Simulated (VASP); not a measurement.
# CaF2 (Fluorite): cell size and functional

Aim: relax CaF2 (Fluorite) at several levels of theory and compare the cells. The starting structure is a measured crystal structure from the Crystallography Open Database. The first relaxation on each setting starts from this cell expanded by 3 % in volume.

Calculated with VASP 6.6.1; Kohn-Sham DFT with plane waves and PAW; PBEsol, LDA, PBE, PBEsol + D3(BJ), r2SCAN, r2SCAN + rVV10, rev-vdW-DF2 and SCAN.

### Step 1. The structure

Symmetry: Fm-3m, No. 225, cubic system. The conventional cell has a = 5.462 Å, b = 5.462 Å, c = 5.462 Å, α = 90.00°, β = 90.00°, γ = 90.00°. Nearest to Ca lie 8 F at 2.37 Å. F has 4 Ca at 2.37 Å nearest. Farther neighbours and most contacts between anions are not listed.

As a file:

```xyz
3
Lattice="0.0000 2.7310 2.7310 2.7310 0.0000 2.7310 2.7310 2.7310 0.0000" Properties=species:S:1:pos:R:3 pbc="T T T"
Ca    0.0000    0.0000    0.0000
F     4.0965    4.0965    4.0965
F     1.3655    1.3655    1.3655
```

### Step 2. Relaxation with PBEsol

PBEsol restores the gradient expansion of exchange and is tuned for the cells of solids. This run starts from the cell of an earlier relaxation, which isn't shown; the restart sets up the plane waves anew.

Contents of INCAR:

```
SYSTEM = CaF2
PREC = Accurate
ENCUT = 520
EDIFF = 1E-06
NELM = 100
ISMEAR = 0
SIGMA = 0.03
LREAL = .FALSE.
ALGO = Normal
GGA = PS
NBANDS = 18
LORBIT = 11
LWAVE = .FALSE.
LCHARG = .FALSE.
KPAR = 8
IBRION = 2
NSW = 50
ISIF = 3
EDIFFG = -0.006
```

Contents of POSCAR:

```
CaF2
1.0
    0.0000000000      2.7136997625      2.7136997625
    2.7136997625      0.0000000000      2.7136997625
    2.7136997625      2.7136997625      0.0000000000
Ca F
1 2
Direct
    0.0000000000      0.0000000000      0.0000000000
    0.7500000000      0.7500000000      0.7500000000
    0.2500000000      0.2500000000      0.2500000000
```

Contents of KPOINTS:

```
Automatic mesh
0
Gamma
8 8 8
0 0 0
```

PAW data sets: Ca_sv and F (PBE family, release 64).

The run is started by

```bash
mpirun -np 8 vasp_std
```

The log of the run:

```text
[banner, memory and clock lines left out]
running    8 mpi-ranks, on    1 nodes
 distrk:  each k-point on    1 cores,    8 groups
 distr:  one band on    1 cores,    1 groups

 POSCAR found type information on POSCAR CaF
 POSCAR found :  2 types and       3 ions
|                                                                             |
|           W    W    AA    RRRRR   N    N  II  N    N   GGGG   !!!           |
|           W    W   A  A   R    R  NN   N  II  NN   N  G    G  !!!           |
|           W    W  A    A  R    R  N N  N  II  N N  N  G       !!!           |
|           W WW W  AAAAAA  RRRRR   N  N N  II  N  N N  G  GGG   !            |
|           WW  WW  A    A  R   R   N   NN  II  N   NN  G    G                |
|           W    W  A    A  R    R  N    N  II  N    N   GGGG   !!!           |
|                                                                             |
|     For optimal performance we recommend to set                             |
|       NCORE = 2 up to number-of-cores-per-socket                            |
|     NCORE specifies how many cores store one orbital (NPAR=cpu/NCORE).      |
|     This setting can greatly improve the performance of VASP for DFT.       |
|     The default, NCORE=1 might be grossly inefficient on modern             |
|     multi-core architectures or massively parallel machines. Do your        |
|     Unfortunately you need to use the default for GW and RPA                |
|     calculations (for HF NCORE is supported but not extensively tested      |
|     yet).                                                                   |
|                                                                             |

|                                                                             |
|               ----> ADVICE to this user running VASP <----                  |
|                                                                             |
|     You enforced a specific xc type in the INCAR file but a different       |
|     [... a line on the potential file left out ...]
|     I HOPE YOU KNOW WHAT YOU ARE DOING!                                     |
|                                                                             |

 LDA part: xc-table for (Slater+PW92), standard interpolation
 POSCAR, INCAR and KPOINTS ok, starting setup
 FFT: planning ... GRIDC
 FFT: planning ... GRID_SOFT
 FFT: planning ... GRID
 WAVECAR not read
 entering main loop
       N       E                     dE             d eps       ncg     rms          rms(c)
DAV:   1     0.219402879797E+03    0.21940E+03   -0.13527E+04  1044   0.135E+03
DAV:   2    -0.790243799834E+01   -0.22731E+03   -0.22053E+03  1284   0.364E+02
DAV:   3    -0.186012850478E+02   -0.10699E+02   -0.10669E+02  1144   0.846E+01
DAV:   4    -0.189804939331E+02   -0.37921E+00   -0.37888E+00  1690   0.125E+01
DAV:   5    -0.189839482082E+02   -0.34543E-02   -0.34540E-02  1172   0.132E+00    0.738E+00
DAV:   6    -0.178992907483E+02    0.10847E+01   -0.48225E+00  1094   0.155E+01    0.303E+00
DAV:   7    -0.178875250852E+02    0.11766E-01   -0.13356E-01  1258   0.343E+00    0.165E+00
DAV:   8    -0.178965715817E+02   -0.90465E-02   -0.31638E-02  1290   0.201E+00    0.176E-01
DAV:   9    -0.178996582538E+02   -0.30867E-02   -0.71383E-03  1290   0.595E-01    0.137E-01
DAV:  10    -0.179003303646E+02   -0.67211E-03   -0.14279E-03  1108   0.309E-01    0.151E-02
DAV:  11    -0.179003397535E+02   -0.93889E-05   -0.45425E-05  1444   0.557E-02    0.713E-03
DAV:  12    -0.179003456788E+02   -0.59253E-05   -0.12810E-05  1218   0.266E-02    0.418E-03
DAV:  13    -0.179003454160E+02    0.26278E-06   -0.23407E-06  1142   0.122E-02
   1 F= -.17900345E+02 E0= -.17900345E+02  d E =-.179003E+02
 curvature:   0.00 expect dE= 0.000E+00 dE for cont linesearch  0.000E+00
 trial: gam= 0.00000 g(F)=  0.215E-47 g(S)=  0.847E-08 ort = 0.000E+00 (trialstep = 0.100E+01)
 search vector abs. value=  0.857E-08
 reached required accuracy - stopping structural energy minimisation
```

It took 5.8 s on 8 MPI ranks of Intel Xeon Platinum 8375C at 2.90GHz (Ice Lake), shared host; peak memory 1.4 GiB.

Lines that name or quote the potential files are left out of all logs, and their timing lines are given in words.

Parts of OUTCAR (step 2):

```text
ion  position               nearest neighbor table
   1  0.000  0.000  0.000-   2 2.35   3 2.35   2 2.35   2 2.35   2 2.35   3 2.35   3 2.35   3 2.35

  LATTYP: Found a face centered cubic cell.
 ALAT       =     5.4273995250

 Subroutine GETGRP returns: Found 48 space group operations
 (whereof 48 operations were pure point group operations)

The static configuration has the point symmetry O_h .

 Found     29 irreducible k-points:

   k-points           NKPTS =     29   k-points in BZ     NKDIM =     29   number of bands    NBANDS=     18

   dimension x,y,z NGX =    30 NGY =   30 NGZ =   30
   dimension x,y,z NGXF=    60 NGYF=   60 NGZF=   60

   ENCUT  =  520.0 eV  38.22 Ry    6.18 a.u.   7.14  7.14  7.14*2*pi/ulx,y,z

   NELECT =      24.0000    total number of electrons

 k-points in reciprocal lattice and weights: Automatic mesh
   0.00000000  0.00000000  0.00000000       0.002
   0.12500000  0.00000000  0.00000000       0.016
   0.25000000  0.00000000  0.00000000       0.016
   0.37500000  0.00000000  0.00000000       0.016
   0.50000000  0.00000000  0.00000000       0.008
   0.12500000  0.12500000  0.00000000       0.012
   0.25000000  0.12500000  0.00000000       0.047
   0.37500000  0.12500000  0.00000000       0.047
   0.50000000  0.12500000  0.00000000       0.047
[...]
-0.37500000  0.50000000  0.12500000       0.023
  -0.25000000  0.50000000  0.25000000       0.012

 average (electrostatic) potential at core
       1 -45.4485       2 -76.6891       3 -76.6891

 E-fermi :  -0.7285

 k-point     1 :       0.0000    0.0000    0.0000
  band No.  band energies     occupation
    ...
      8      -3.1875      2.00000
      9      -3.1875      2.00000
     10      -1.2424      2.00000
     11      -1.2424      2.00000
     12      -1.2424      2.00000
     13       6.2214      0.00000
     14       8.2106      0.00000
     15       8.2106      0.00000
     16      10.3942      0.00000
     17      10.3942      0.00000
    ...

 k-point     2 :       0.1250    0.0000    0.0000
  band No.  band energies     occupation
    ...
      8      -3.1137      2.00000
      9      -3.0511      2.00000
     10      -1.4326      2.00000
     11      -1.3172      2.00000
     12      -1.3172      2.00000
     13       6.6292      0.00000
     14       8.2465      0.00000
     15       8.2465      0.00000
     16      10.2370      0.00000
     17      10.3512      0.00000
    ...

 k-point     3 :       0.2500    0.0000    0.0000
  band No.  band energies     occupation
    ...
      8      -2.9206      2.00000
      9      -2.7285      2.00000
     10      -1.8295      2.00000
     11      -1.5065      2.00000
     12      -1.5065      2.00000
     13       7.5474      0.00000
     14       8.3315      0.00000
     15       8.3315      0.00000
     16       9.9795      0.00000
     17      10.2477      0.00000
    ...

  Total       -0.0004189     -0.0004189     -0.0004189     -0.0000000      0.0000000      0.0000000
  in kB       -0.0167932     -0.0167932     -0.0167932     -0.0000000      0.0000000      0.0000000
  external PRESSURE =      -0.0167932 kB  Pullay stress =       0.0000000 kB

  energy-cutoff  :      520.00
  volume of cell :       39.97
      direct lattice vectors                 reciprocal lattice vectors
     0.000000000  2.713699763  2.713699763    -0.184250302  0.184250302  0.184250302
     2.713699763  0.000000000  2.713699763     0.184250302 -0.184250302  0.184250302
     2.713699763  2.713699763  0.000000000     0.184250302  0.184250302 -0.184250302

 POSITION                                       TOTAL-FORCE (eV/Angst)
 -----------------------------------------------------------------------------------
      0.00000      0.00000      0.00000        -0.000000     -0.000000     -0.000000
      4.07055      4.07055      4.07055         0.000000     -0.000000      0.000000
      1.35685      1.35685      1.35685        -0.000000      0.000000     -0.000000
 -----------------------------------------------------------------------------------
    total drift:                                0.000000     -0.000000      0.000000

  FREE ENERGIE OF THE ION-ELECTRON SYSTEM (eV)
  ---------------------------------------------------
  free  energy   TOTEN  =       -17.9003454160 eV

  energy  without entropy=      -17.9003454160  energy(sigma->0) =      -17.90034542

 reached required accuracy - stopping structural energy minimisation

 total charge
# of ion       s       p       d       tot
------------------------------------------
    1        2.023   5.870   0.229   8.121
    2        1.731   4.378   0.000   6.109
    3        1.731   4.378   0.000   6.109
--------------------------------------------------
tot          5.485  14.626   0.229  20.340

[... 3 further parts left out ...]
```

The PAW data sets were made with PBE, which is usual practice but a small mismatch for other functionals. The run keeps the 48 symmetry operations of its start, so it cannot find a distortion of lower symmetry.

With PBEsol the relaxed cell holds 13.323 Å³ an atom, -1.89 % against the measured cell, with a = 5.427 Å. Pressures at 0.985 and 1.015 times this volume, from two more relaxations that aren't shown, give a bulk modulus of 87.8 GPa.

### Step 3. Relaxation with LDA

LDA, the lowest rung, knows the local density alone. This run starts from the cell of an earlier relaxation, which isn't shown; the restart sets up the plane waves anew.

INCAR: that of step 2 with these lines changed.

```diff
@@ -9,3 +9,3 @@
 ALGO = Normal
-GGA = PS
+GGA = CA
 NBANDS = 18
```

Contents of POSCAR:

```
CaF2
1.0
    0.0000000000      2.6687898424      2.6687898424
    2.6687898424      0.0000000000      2.6687898424
    2.6687898424      2.6687898424      0.0000000000
Ca F
1 2
Direct
    0.0000000000      0.0000000000      0.0000000000
    0.7500000000      0.7500000000      0.7500000000
    0.2500000000      0.2500000000      0.2500000000
```

KPOINTS is that of step 2.

PAW data sets: Ca_sv and F (LDA family, release 64).

The run is started by

```bash
mpirun -np 8 vasp_std
```

The log of the run:

```text
[banner, memory and clock lines left out]
running    8 mpi-ranks, on    1 nodes
[...]
[... a notice as in an earlier step ...]

 LDA part: xc-table for (Slater(with rela. corr.)+CA(PZ))
 , standard interpolation
 POSCAR, INCAR and KPOINTS ok, starting setup
[...]
entering main loop
       N       E                     dE             d eps       ncg     rms          rms(c)
DAV:   1     0.218350792947E+03    0.21835E+03   -0.13785E+04  1044   0.137E+03
DAV:   2    -0.951038470737E+01   -0.22786E+03   -0.22234E+03  1280   0.373E+02
DAV:   3    -0.199258661245E+02   -0.10415E+02   -0.10382E+02  1130   0.842E+01
DAV:   4    -0.202848527691E+02   -0.35899E+00   -0.35865E+00  1720   0.121E+01
[...]
DAV:  10    -0.190073401735E+02   -0.14295E-03   -0.40286E-04  1174   0.170E-01    0.215E-02
DAV:  11    -0.190073462864E+02   -0.61129E-05   -0.24807E-05  1192   0.520E-02    0.972E-03
DAV:  12    -0.190073455028E+02    0.78361E-06   -0.90696E-06  1646   0.281E-02
   1 F= -.19007346E+02 E0= -.19007346E+02  d E =-.190073E+02
[...]
reached required accuracy - stopping structural energy minimisation
```

Wall time 4.2 s (8 MPI ranks); peak memory 1.2 GiB.

OUTCAR, selected parts (step 3):

```text
  Total       -0.0138746     -0.0138746     -0.0138746     -0.0000000     -0.0000000      0.0000000
  in kB       -0.5847346     -0.5847346     -0.5847346     -0.0000000     -0.0000000      0.0000000
  external PRESSURE =      -0.5847346 kB  Pullay stress =       0.0000000 kB

 POSITION                                       TOTAL-FORCE (eV/Angst)
 -----------------------------------------------------------------------------------
      0.00000      0.00000      0.00000         0.000000      0.000000      0.000000
      4.00318      4.00318      4.00318         0.000000      0.000000      0.000000
      1.33439      1.33439      1.33439        -0.000000     -0.000000     -0.000000
 -----------------------------------------------------------------------------------
    total drift:                                0.000000      0.000000      0.000000

  FREE ENERGIE OF THE ION-ELECTRON SYSTEM (eV)
  ---------------------------------------------------
  free  energy   TOTEN  =       -19.0073455028 eV

  energy  without entropy=      -19.0073455028  energy(sigma->0) =      -19.00734550

[... 2 parts as in an earlier step ...]

[... 2 further parts left out ...]
[key lines of the parts left out:]
E-fermi :  -0.7328
```

With LDA the relaxed cell holds 12.672 Å³ an atom, -6.68 % against the measured cell, with a = 5.338 Å. That is -4.88 % from PBEsol. Pressures at 0.985 and 1.015 times this volume, from two more relaxations that aren't shown, give a bulk modulus of 102.6 GPa.

### Step 4. Relaxation with PBE

PBE, the usual starting point, adds the gradient of the density.

INCAR: that of step 3 with these lines changed.

```diff
@@ -9,3 +9,3 @@
 ALGO = Normal
-GGA = CA
+GGA = PE
 NBANDS = 18
```

Contents of POSCAR:

```
CaF2
1.0
    0.0000000000      2.7580413626      2.7580413626
    2.7580413626      0.0000000000      2.7580413626
    2.7580413626      2.7580413626      0.0000000000
Ca F
1 2
Direct
    0.0000000000      0.0000000000      0.0000000000
    0.7500000000      0.7500000000      0.7500000000
    0.2500000000      0.2500000000      0.2500000000
```

KPOINTS is that of step 3.

Potentials, in the order of the species: Ca_sv and F (PBE family, release 64).

The run is started by

```bash
mpirun -np 8 vasp_std
```

The log of the run:

```text
[banner, memory and clock lines left out]
running    8 mpi-ranks, on    1 nodes
[...]
[... a notice as in an earlier step ...]

 LDA part: xc-table for (Slater+PW92), standard interpolation
 POSCAR, INCAR and KPOINTS ok, starting setup
[...]
entering main loop
       N       E                     dE             d eps       ncg     rms          rms(c)
DAV:   1     0.219325908321E+03    0.21933E+03   -0.13589E+04  1044   0.135E+03
DAV:   2    -0.797195417666E+01   -0.22730E+03   -0.22186E+03  1292   0.363E+02
DAV:   3    -0.183039575820E+02   -0.10332E+02   -0.10304E+02  1146   0.832E+01
DAV:   4    -0.186489657883E+02   -0.34501E+00   -0.34470E+00  1700   0.120E+01
[...]
DAV:  11    -0.173406775381E+02   -0.18743E-04   -0.51765E-05  1420   0.628E-02    0.999E-03
DAV:  12    -0.173406842461E+02   -0.67080E-05   -0.15029E-05  1274   0.352E-02    0.455E-03
DAV:  13    -0.173406840599E+02    0.18623E-06   -0.43122E-06  1330   0.170E-02
   1 F= -.17340684E+02 E0= -.17340684E+02  d E =-.173407E+02
[...]
N       E                     dE             d eps       ncg     rms          rms(c)
DAV:   1    -0.173408481227E+02   -0.16388E-03   -0.37955E-03  1216   0.583E-01    0.102E-01
DAV:   2    -0.173406912535E+02    0.15687E-03   -0.71440E-04  1110   0.204E-01    0.258E-02
DAV:   3    -0.173406767940E+02    0.14460E-04   -0.28656E-05  1490   0.619E-02    0.109E-02
DAV:   4    -0.173406742369E+02    0.25571E-05   -0.15682E-05  1616   0.294E-02    0.366E-03
DAV:   5    -0.173406742302E+02    0.67166E-08   -0.21237E-07   616   0.454E-03
   2 F= -.17340674E+02 E0= -.17340674E+02  d E =0.982968E-05
 trial-energy change:    0.000010  1 .order   -0.000001   -0.000016    0.000015
 step:   0.5195(harm=  0.5195)  dis= 0.00000  next Energy=   -17.340688 (dE=-0.420E-05)
 reached required accuracy - stopping structural energy minimisation
```

It took 9.6 s on 8 MPI ranks; peak memory 1.4 GiB; 70 s of CPU time.

Parts of OUTCAR (step 4):

```text
  Total       -0.0169350     -0.0169350     -0.0169350     -0.0000000      0.0000000     -0.0000000
  in kB       -0.6460706     -0.6460706     -0.6460706     -0.0000000      0.0000000     -0.0000000
  external PRESSURE =      -0.6460706 kB  Pullay stress =       0.0000000 kB

 POSITION                                       TOTAL-FORCE (eV/Angst)
 -----------------------------------------------------------------------------------
      2.75885      2.75885      0.00000        -0.000000      0.000000      0.000000
      4.13828      4.13828      4.13828         0.000000      0.000000     -0.000000
      1.37943      1.37943      1.37943        -0.000000     -0.000000      0.000000
 -----------------------------------------------------------------------------------
    total drift:                                0.000000     -0.000000      0.000000

  FREE ENERGIE OF THE ION-ELECTRON SYSTEM (eV)
  ---------------------------------------------------
  free  energy   TOTEN  =       -17.3406742302 eV

  energy  without entropy=      -17.3406742302  energy(sigma->0) =      -17.34067423

[... 2 parts as in an earlier step ...]

[... 2 further parts left out ...]
[key lines of the parts left out:]
E-fermi :  -0.9889
```

With PBE the relaxed cell holds 13.999 Å³ an atom, +3.09 % against the measured cell, with a = 5.518 Å. That is +5.08 % from PBEsol. Pressures at 0.985 and 1.015 times this volume, from two more relaxations that aren't shown, give a bulk modulus of 78.5 GPa.

(Part 1 of 2 ends here.)

[Lines on the potential files, build, host, timing and source positions are cut from VASP's logs without a mark.]

[Logs are printed without paths, hosts, clocks, repeated set-up lines and the standing remarks that a program may print on its own settings, such as how far it seeks lower states.]

[Hosts, paths, dates, database ids (printed as entryN), source tags and the programs' standing remarks are cut or masked in the printed files.]
